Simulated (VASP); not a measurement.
CaMg, 2 atoms in the cell. The structure is tetragonal, space group P4/mmm (No. 123). The conventional cell has a = 4.027 Å, b = 4.027 Å, c = 3.862 Å, α = 90.00°, β = 90.00°, γ = 90.00°. Around Ca (site symmetry 4/mmm) lie 8 Mg at 3.44 Å and 2 Ca at 3.86 Å. Mg (site symmetry 4/mmm) is surrounded by 8 Ca at 3.44 Å and 2 Mg at 3.86 Å. The cell comes from a database or a generator and needn't be the stable form of this composition.

| Property | Result |
| --- | --- |
| Program | VASP 6.6.1 |
| Task | single point |
| Functional | PBE |
| Potentials or basis | VASP PAW PBE potentials, release 64 (Ca_sv, Mg) |
| Cutoff | 520 eV |
| k mesh | 4 × 4 × 6 |
| Occupations | gaussian, width 0.1 eV |
| Spin | no spin polarisation |
| Dipole correction | no |
| Further INCAR settings | ALGO = Normal; EDIFF = 1e-06; NBANDS = 13 |

Potentials or basis: VASP PAW PBE potentials, release 64 (Ca_sv, Mg).

Launch:

```sh
$ cat potpaw_PBE.64/Ca_sv/POTCAR potpaw_PBE.64/Mg/POTCAR > POTCAR
$ mpirun -np 1 vasp_std > vasp.out
```

Hardware: 1 thread of Intel(R) Xeon(R) 6975P-C (Granite Rapids), on a shared host.

Task: How long does it take, and how much memory?

Result: It took 16 s on 1 thread of Intel(R) Xeon(R) 6975P-C (Granite Rapids) (shared host), peak memory 0.15 GiB. Counts: scf iterations 12, k points 24.
